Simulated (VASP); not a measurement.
Here is a VASP 6.6.1 calculation.

The input INCAR:

```
ALGO = Normal ; EDIFF = 1E-6
ENCUT = 520 ; GGA_COMPAT = False
ISIF = 2 ; ISMEAR = -1
LASPH = True ; LCHARG = False
LMAXMIX = 6 ; LMIXTAU = True
LORBIT = 11 ; LREAL = False
LSORBIT = True ; LWAVE = False
MAGMOM = 0 0 0 0 0 0 ; METAGGA = R2SCAN
NBANDS = 28 ; NELM = 60
PREC = Accurate ; SIGMA = 0.05
```

The input KPOINTS:

```
k-points
0
Gamma
  6 6 6
```

File POSCAR:

```
LaP
1.0
    0.0000000000      3.0125000000      3.0125000000
    3.0125000000      0.0000000000      3.0125000000
    3.0125000000      3.0125000000      0.0000000000
La P
1 1
Direct
    0.0000000000      0.0000000000      0.0000000000
    0.5000000000      0.5000000000      0.5000000000
```

Contents of KPOINTS_OPT:

```
path GXWKGLUWLK,UX
20
line-mode
reciprocal
 0.0000000000  0.0000000000  0.0000000000  G
 0.5000000000  0.0000000000  0.5000000000  X

 0.5000000000  0.0000000000  0.5000000000  X
 0.5000000000  0.2500000000  0.7500000000  W

 0.5000000000  0.2500000000  0.7500000000  W
 0.3750000000  0.3750000000  0.7500000000  K

 0.3750000000  0.3750000000  0.7500000000  K
 0.0000000000  0.0000000000  0.0000000000  G

 0.0000000000  0.0000000000  0.0000000000  G
 0.5000000000  0.5000000000  0.5000000000  L

 0.5000000000  0.5000000000  0.5000000000  L
 0.6250000000  0.2500000000  0.6250000000  U

 0.6250000000  0.2500000000  0.6250000000  U
 0.5000000000  0.2500000000  0.7500000000  W

 0.5000000000  0.2500000000  0.7500000000  W
 0.5000000000  0.5000000000  0.5000000000  L

 0.5000000000  0.5000000000  0.5000000000  L
 0.3750000000  0.3750000000  0.7500000000  K

 0.6250000000  0.2500000000  0.6250000000  U
 0.5000000000  0.0000000000  0.5000000000  X
```

Potentials or basis: VASP PAW PBE potentials, release 64 (La, P).

Command:

```bash
$ cat potpaw_PBE.64/La/POTCAR potpaw_PBE.64/P/POTCAR > POTCAR
$ mpirun -np 1 vasp_ncl > vasp.out
```

Estimate the pressure.

1.7 GPa.

Caveat: the PAW data sets were made with another functional, which shifts forces and pressure a little.

The r2SCAN band structure with spin-orbit coupling behind this (2 atoms in its input) took 32 min on one MPI rank of AMD EPYC 9R45 (Zen 5). The host was shared with other jobs.
